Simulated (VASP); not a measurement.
A slab model of the (0 1 0) face of TiSi2. The cell holds 14 atoms: 10 Si and 4 Ti. Cell: a = 3.530 Å, b = 3.565 Å, c = 28.527 Å, α = 90.0°, β = 90.0°, γ = 90.0°. It derives from TiSi2. the (0 1 0) slab of TiSi2, cut from the database cell; then relaxed. Vacuum lies along c. The calculation used PBE; plane waves and PAW (Si, Ti) (and 1 further level or step) in VASP 6.6.1, with PAW datasets (Si, Ti), PAW release PBE 64, 6×6×1 k-mesh, ENCUT 300 eV, ISMEAR 0, SIGMA 0.1 eV in one of its runs. The work function of the slab is 5.12 eV and the polarisability per area of the slab or monolayer is 1.33 Å. The work function is 5.12 eV at both faces. The slab's composition differs from the bulk's (TiSi2). Values taken over the cell's volume include its vacuum. The cell in the plane was kept as given and was not relaxed here.

Measured cost of this study's runs, whether or not they are used above (VASP, PBE, Ti2Si5, 14 atoms, k-mesh 6×6×1, cutoff 300 eV), all on 4 MPI ranks of Intel Xeon 6975P-C (Granite Rapids), shared host:

| run | runs | wall time |
| --- | --- | --- |
| relaxation of atoms | 1 | 71 s |
| SCF and DOS | 1 | 22 s |
| SCF | 3 | 23 to 26 s each |

[Hosts, paths, dates, database ids (printed as entryN), source tags and the programs' standing remarks are cut or masked in the printed files.]

[In band tables of VASP the shares of atoms and orbitals are scaled to a sum of 1 inside the atoms' spheres.]

[Runs that stopped without an error message from VASP are left out.]
